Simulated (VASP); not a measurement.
# TaAl3 (I4/mmm) in VASP: further runs

Runs on TaAl3. Level: r2SCAN. Tasks: single point, relaxation of cell and atoms.

Program: VASP 6.6.1. These are calculated values, not measurements. Logs are shortened: lines on timing, memory, paths and dates and some standing lists are left out, and cuts for length are marked.

## (1) The cell of the first run

Symmetry: I4/mmm, No. 139, tetragonal system. The conventional cell has a = 3.887 Å, b = 3.887 Å, c = 8.617 Å, α = 90.00°, β = 90.00°, γ = 90.00°. Within 3.6 Å of Ta (site symmetry 4/mmm) lie 12 Al at 2.75 to 2.90 Å. Al (site symmetry 4/mmm) has 4 Ta at 2.75 Å and 8 Al at 2.90 Å within 3.6 Å. Al (site symmetry -4m2) has 8 Al at 2.75 to 2.90 Å and 4 Ta at 2.90 Å within 3.6 Å.

## (2) Single point, r2SCAN

The input, POSCAR:

```
TaAl3
1.0
   -1.9432702600      1.9432702600      4.3086711200
    1.9432702600     -1.9432702600      4.3086711200
    1.9432702600      1.9432702600     -4.3086711200
Ta Al
1 3
Direct
    0.5000000000      0.5000000000      0.0000000000
    0.0000000000      0.0000000000      0.0000000000
    0.7500000000      0.2500000000      0.5000000000
    0.2500000000      0.7500000000      0.5000000000
```

The input, INCAR.step1:

```
PREC = Accurate ; ENCUT = 520
ISMEAR = -1 ; SIGMA = 0.1
LREAL = F ; LASPH = T
NELM = 80 ; NBANDS = 18
GGA = PE ; ALGO = Normal
EDIFF = 1E-4 ; LWAVE = T
LCHARG = F
```

The input, INCAR.step2:

```
PREC = Accurate ; ENCUT = 520
EDIFF = 1E-7 ; ISMEAR = -1
SIGMA = 0.1 ; LREAL = F
LASPH = T ; NELM = 80
ALGO = Normal ; ISIF = 2
LWAVE = F ; LCHARG = F
METAGGA = R2SCAN ; LMIXTAU = T
NBANDS = 18 ; ISTART = 1
```

The input, KPOINTS:

```
regular mesh
0
Gamma
  11 11 11
```

Potentials or basis: VASP PAW PBE potentials, release 64 (Ta_pv, Al).

Started as:

```bash
> cat potpaw_PBE.64/Ta_pv/POTCAR potpaw_PBE.64/Al/POTCAR > POTCAR
> cp INCAR.step1 INCAR
> mpirun -np 1 vasp_std > vasp.out
> cp INCAR.step2 INCAR
> mpirun -np 1 vasp_std > vasp.out
```

OUTCAR:

```text
PREC = Accurate
   ENCUT = 520
   EDIFF = 1E-7
   ISMEAR = -1
   LREAL = F
   LASPH = T
   NELM = 80
   ISIF = 2
   METAGGA = R2SCAN
   ISTART = 1

 ion  position               nearest neighbor table
   1  0.500  0.500  0.000-   2 2.75   2 2.75   2 2.75   2 2.75   4 2.90   4 2.90   3 2.90   3 2.90
                             4 2.90   3 2.90   4 2.90   3 2.90
   2  0.000  0.000  0.000-   1 2.75   1 2.75   1 2.75   1 2.75   3 2.90   3 2.90   4 2.90   4 2.90
                             4 2.90   3 2.90   4 2.90   3 2.90
   3  0.750  0.250  0.500-   4 2.75   4 2.75   4 2.75   4 2.75   1 2.90   1 2.90   2 2.90   2 2.90
                             2 2.90   1 2.90   2 2.90   1 2.90
   4  0.250  0.750  0.500-   3 2.75   3 2.75   3 2.75   3 2.75   2 2.90   2 2.90   1 2.90   1 2.90
                             2 2.90   1 2.90   2 2.90   1 2.90

  LATTYP: Found a body centered tetragonal cell.
 ALAT       =     3.8865405200
 C/A-ratio  =     2.2172269132

  Lattice vectors:

 A1 = (  -1.9432702600,   1.9432702600,   4.3086711200)
 A2 = (   1.9432702600,  -1.9432702600,   4.3086711200)
 A3 = (   1.9432702600,   1.9432702600,  -4.3086711200)

Analysis of symmetry for initial positions (statically):
=====================================================================
 Subroutine PRICEL returns:
 Original cell was already a primitive cell.

 Routine SETGRP: Setting up the symmetry group for a
 body centered tetragonal supercell.

 Subroutine GETGRP returns: Found 16 space group operations
 (whereof 16 operations were pure point group operations)
 out of a pool of 16 trial point group operations.

The static configuration has the point symmetry D_4h.

Analysis of symmetry for dynamics (positions and initial velocities):
=====================================================================
 Subroutine PRICEL returns:
 Original cell was already a primitive cell.

 Routine SETGRP: Setting up the symmetry group for a
 body centered tetragonal supercell.

 Subroutine GETGRP returns: Found 16 space group operations
 (whereof 16 operations were pure point group operations)
 out of a pool of 16 trial point group operations.

The dynamic configuration has the point symmetry D_4h.

 Subroutine INISYM returns: Found 16 space group operations
 (whereof 16 operations are pure point group operations),
 and found     1 'primitive' translations

----------------------------------------------------------------------------------------

                                     Primitive cell

  volume of cell :      65.0833

  direct lattice vectors                    reciprocal lattice vectors
    -1.943270260  1.943270260  4.308671120     0.000000000  0.257298231  0.116045060
     1.943270260 -1.943270260  4.308671120     0.257298231  0.000000000  0.116045060
     1.943270260  1.943270260 -4.308671120     0.257298231  0.257298231  0.000000000

  length of vectors
     5.110503442  5.110503442  5.110503442     0.282256684  0.282256684  0.363874648

  position of ions in fractional coordinates (direct lattice)
     0.500000000  0.500000000  0.000000000
     0.000000000  0.000000000  0.000000000
     0.750000000  0.250000000  0.500000000
     0.250000000  0.750000000  0.500000000

  ion indices of the primitive-cell ions
   primitive index   ion index
                 1           1
                 2           2
                 3           3
                 4           4

----------------------------------------------------------------------------------------

 KPOINTS: regular mesh

Automatic generation of k-mesh.
 Grid dimensions read from file:
 generate k-points for:   11   11   11

 Generating k-lattice:

  Cartesian coordinates                     Fractional coordinates (reciprocal lattice)
     0.000000000  0.023390748  0.010549551     0.090909091  0.000000000  0.000000000
     0.023390748  0.000000000  0.010549551     0.000000000  0.090909091  0.000000000
     0.023390748  0.023390748  0.000000000     0.000000000  0.000000000  0.090909091

  Length of vectors
     0.025659699  0.025659699  0.033079513

  Shift w.r.t. Gamma in fractional coordinates (k-lattice)
     0.000000000  0.000000000  0.000000000

 Subroutine IBZKPT returns following result:
 ===========================================

 Found    126 irreducible k-points:

 Following reciprocal coordinates:
            Coordinates               Weight
  0.000000  0.000000  0.000000      1.000000
  0.090909  0.000000 -0.000000      8.000000
  0.181818  0.000000 -0.000000      8.000000
  0.272727  0.000000 -0.000000      8.000000
  0.363636  0.000000  0.000000      8.000000
  0.454545  0.000000  0.000000      8.000000
[... 16 lines left out ...]
 -0.272727  0.181818  0.000000     16.000000
 -0.181818  0.181818  0.000000      4.000000
 [... further k-points ...]
   k-points           NKPTS =    126   k-points in BZ     NKDIM =    126   number of bands    NBANDS=     18
   number of dos      NEDOS =    301   number of ions     NIONS =      4
   total plane-waves  NPLWV =  64000
   dimension x,y,z NGX =    40 NGY =   40 NGZ =   40
   dimension x,y,z NGXF=    80 NGYF=   80 NGZF=   80
   ions per type =               1   3
   NGX,Y,Z   is equivalent  to a cutoff of  13.01, 13.01, 13.01 a.u.
   NGXF,Y,Z  is equivalent  to a cutoff of  26.02, 26.02, 26.02 a.u.
 SYSTEM =  unknown system
   PREC   = accura    normal or accurate (medium, high low for compatibility)
   ISTART =      1    job   : 0-new  1-cont  2-samecut
   ICHARG =      0    charge: 1-file 2-atom 10-const
   ISPIN  =      1    spin polarized calculation?
   LNONCOLLINEAR =      F non collinear calculations
   LSORBIT =      F    spin-orbit coupling
   LASPH  =      T    aspherical Exc in radial PAW
   ENCUT  =  520.0 eV  38.22 Ry    6.18 a.u.   9.50  9.50  9.50*2*pi/ulx,y,z
   NELM   =     80;   NELMIN=  2; NELMDL=  0     # of ELM steps
   EDIFF  = 0.1E-06   stopping-criterion for ELM
   LREAL  =      F    real-space projection
   EDIFFG = 0.1E-05   stopping-criterion for IOM
   NSW    =      0    number of steps for IOM
   IBRION =     -1    ionic relax: 0-MD 1-quasi-New 2-CG
   NFREE  =      0    steps in history (QN), initial steepest desc. (CG)
   ISIF   =      2    stress and relaxation
   ISYM   =      2    0-nonsym 1-usesym 2-fastsym
   POTIM  = 0.5000    time-step for ionic-motion
   TEBEG  =    0.0;   TEEND  =   0.0 temperature during run
   PSTRESS=    0.0 pullay stress
   NELECT =      20.0000    total number of electrons
   NUPDOWN=      -1.0000    fix difference up-down
   EMIN   =  10.00;   EMAX   =-10.00  energy-range for DOS
   EFERMI =   0.00;   METHOD = LEGACY
   ISMEAR =    -1;   SIGMA  =   0.10  broadening in eV -4-tet -1-fermi 0-gaus
   EFERMI_NEDOS =   21; number of points for ismear=-14 and -15
   IALGO  =     38    algorithm
   IMIX   =      4    mixing-type and parameters
     AMIX     =   0.40;   BMIX     =  1.00
     AMIX_MAG =   1.60;   BMIX_MAG =  1.00
  volume/ion in A,a.u.               =      16.27       109.80
  Fermi-wavevector in a.u.,A,eV,Ry     =   1.104744  2.087663 16.605352  1.220459
  Thomas-Fermi vector in A             =   2.241221
   LORBIT       =      0    0 simple, 1 ext, 2 COOP (PROOUT), +10 PAW based schemes
   METAGGA = R2SCAN    functional components
   LHFCALC =     F    Hartree Fock is set to
   AEXX    =    0.0000 exact exchange contribution
   IVDW    =     0    specifies the selected vdW correction
   LEPSILON=     F    determine dielectric tensor
   LRPA    =     F    only Hartree local field effects (RPA)
 non-spin polarized calculation
  energy-cutoff  :      520.00
  volume of cell :       65.08
 maximum number of plane-waves:      1773
 NGX is ok and might be reduce to    40
   NGX = 19   NGY = 19   NGZ = 19

 number of electron      19.9999999 magnetization

 Free energy of the ion-electron system (eV)
  ---------------------------------------------------
  ext. energy  EPLUGINS =         0.00000000
  ---------------------------------------------------
  free energy    TOTEN  =       -70.24570715 eV

  energy without entropy =      -70.22494378  energy(sigma->0) =      -70.23532546

 E-fermi :   7.7599     XC(G=0): -11.8084

 val. band max:        7.7454910521   @ k =  -0.4545  -0.4545   0.2727
 cond. band min:       7.7886356953   @ k =   0.2727   0.2727   0.1818
 fundamental gap:      0.0431446433
 Fermi energy:         7.7598796842

 k-point     1 :       0.0000    0.0000    0.0000
  band No.  band energies     occupation
      1     -27.8603      2.00000
      2     -27.8603      2.00000
      3     -27.6792      2.00000
      4      -3.6364      2.00000
      5       3.6793      2.00000
      6       4.5474      2.00000
[... 10 lines left out ...]
     17      12.7482      0.00000
     18      14.1717      0.00000

 k-point     2 :       0.0909    0.0000   -0.0000
  band No.  band energies     occupation
      1     -27.8639      2.00000
      2     -27.8601      2.00000
      3     -27.6791      2.00000
      4      -3.5200      2.00000
      5       3.4489      2.00000
      6       4.5284      2.00000
[... 10 lines left out ...]
     17      13.1164      0.00000
     18      14.3943      0.00000

 k-point     3 :       0.1818    0.0000   -0.0000
  band No.  band energies     occupation
      1     -27.8736      2.00000
      2     -27.8594      2.00000
      3     -27.6786      2.00000
      4      -3.1745      2.00000
      5       2.9621      2.00000
      6       4.0001      2.00000
[... 10 lines left out ...]
     17      13.4915      0.00000
     18      14.6456      0.00000

 k-point     4 :       0.2727    0.0000   -0.0000
  band No.  band energies     occupation
      1     -27.8863      2.00000
      2     -27.8585      2.00000
      3     -27.6781      2.00000
      4      -2.6120      2.00000
      5       2.2336      2.00000
      6       3.3641      2.00000
[... 375 lines left out ...]
      4      -1.7180      2.00000
      5       1.8474      2.00000
      6       3.4362      2.00000
[... 10 lines left out ...]
     17      14.2890      0.00000
     18      14.6009      0.00000

 k-point    23 :      -0.2727    0.1818    0.0000
  band No.  band energies     occupation
      1     -27.8849      2.00000
      2     -27.8712      2.00000
      3     -27.6765      2.00000
      4      -2.3967      2.00000
      5       2.8835      2.00000
      6       4.0351      2.00000
[... 10 lines left out ...]
     17      13.7239      0.00000
     18      15.1506      0.00000

 k-point    24 :      -0.1818    0.1818    0.0000
  band No.  band energies     occupation
      1     -27.8732      2.00000
      2     -27.8716      2.00000
      3     -27.6773      2.00000
      4      -2.8754      2.00000
      5       3.7548      2.00000
      6       3.9996      2.00000
[... 10 lines left out ...]
     17      13.2774      0.00000
     18      14.3042      0.00000

 [... further k-points ...]

------------------------ aborting loop because EDIFF is reached ----------------------------------------

  FORCE on cell =-STRESS in cart. coord.  units (eV):
  Direction    XX          YY          ZZ          XY          YZ          ZX
  --------------------------------------------------------------------------------------
  -------------------------------------------------------------------------------------
  Total       -2.1870395     -2.1870395     -2.1326626      0.0000000      0.0000000      0.0000000
  in kB      -53.8390587    -53.8390587    -52.5004459      0.0000000      0.0000000      0.0000000
  external PRESSURE =     -53.3928545 kB  Pullay stress =       0.0000000 kB

 VOLUME and BASIS-vectors are now :
 -----------------------------------------------------------------------------
  energy-cutoff  :      520.00
  volume of cell :       65.08
      direct lattice vectors                 reciprocal lattice vectors
    -1.943270260  1.943270260  4.308671120     0.000000000  0.257298231  0.116045060
     1.943270260 -1.943270260  4.308671120     0.257298231  0.000000000  0.116045060
     1.943270260  1.943270260 -4.308671120     0.257298231  0.257298231  0.000000000

 POSITION                                       TOTAL-FORCE (eV/Angst)
 -----------------------------------------------------------------------------------
      0.00000      0.00000      4.30867         0.000000     -0.000000     -0.000000
      0.00000      0.00000      0.00000         0.000000     -0.000000     -0.000000
      0.00000      1.94327      2.15434        -0.000000     -0.000000      0.000000
      1.94327      0.00000      2.15434         0.000000      0.000000     -0.000000
 -----------------------------------------------------------------------------------
    total drift:                               -0.000000     -0.000000      0.000000

  FREE ENERGIE OF THE ION-ELECTRON SYSTEM (eV)
  ---------------------------------------------------
  free  energy   TOTEN  =       -70.2457071484 eV

  energy  without entropy=      -70.2249437770  energy(sigma->0) =      -70.23532546
```

Run time: 29 min. Hardware: 1 thread of AMD EPYC 7R43 (Zen 3), shared host; peak memory 0.31 GiB.

What came out:

```yaml
Free_energy: -70.2457 eV
Pressure: -5.3 GPa
Band_gap_on_the_k_mesh: zero (bands 10 and 11 overlap by 0.33 eV)
```

Stress tensor (GPa, compression positive):
```
-5.38  0.00  0.00
 0.00 -5.38  0.00
 0.00  0.00 -5.25
```

Caveat: the cell stands under tension; the PAW data sets were made with another functional, which shifts forces and pressure a little; spin-orbit coupling is left out, which moves the levels of the heavy elements.

(Part 1 of 2 ends here.)
